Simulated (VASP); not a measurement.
# AgAu under changes of volume

One of the cells (17.756 Å³/atom); the others are scaled copies at fixed shape and fractional positions:

```
Au Ag
1.0
     1.46724    0.84711    4.76197
    -1.46724    0.84711    4.76197
     0.00000   -1.69422    4.76197
Au Ag
1 1
Cartesian
  0.0000 0.0000 7.1430
  0.0000 0.0000 0.0000
```

The cell comes from a database or a generator and needn't be the stable form of this composition.

```yaml
Program: VASP 6.6.1
Functional: PBE
Potentials_or_basis: VASP PAW PBE potentials, release 64 (Au, Ag)
Cutoff: 520 eV
k_mesh: 11 × 11 × 11
Occupations: fermi-dirac, width 0.05 eV
Spin: no spin polarisation
```

```tsv
volume (Å³/atom)	energy over the lowest point (meV/atom)	pressure (GPa)
16.364	52.78	12.6
16.712	29.28	8.9
17.060	?	?
17.756	0.00	0.4
18.104	1.25	-1.7
18.453	6.89	-3.6
```

**Question.** What does the run at 17.060 Å³/atom give?

**Answer.** Energy over the lowest point 13.25 meV/atom; pressure 5.7 GPa.

Worked out: A Birch-Murnaghan fit of order 3 (a polynomial in V^(-2/3)) to the other rows has its minimum at 17.84 Å³/atom with B0 = V·E''(V) = 114 GPa and B' = 5.9 at fixed shape and positions, which overstates the stiffness. It gives 13.25 meV/atom at 17.060 Å³/atom, against the run's 13.25, and -dE/dV = 5.8 GPa, against 5.7.

Energies are extrapolated to zero smearing.

Time and hardware: 6 timed runs behind this (PBE equation of state; inputs of 2 atoms) took 74 to 81 s of wall time each (median 79 s), on one MPI rank of Intel Xeon 6975P-C (Granite Rapids). Launch command: `mpirun -np 1 vasp_std > vasp.out`. The hosts were shared with other jobs.
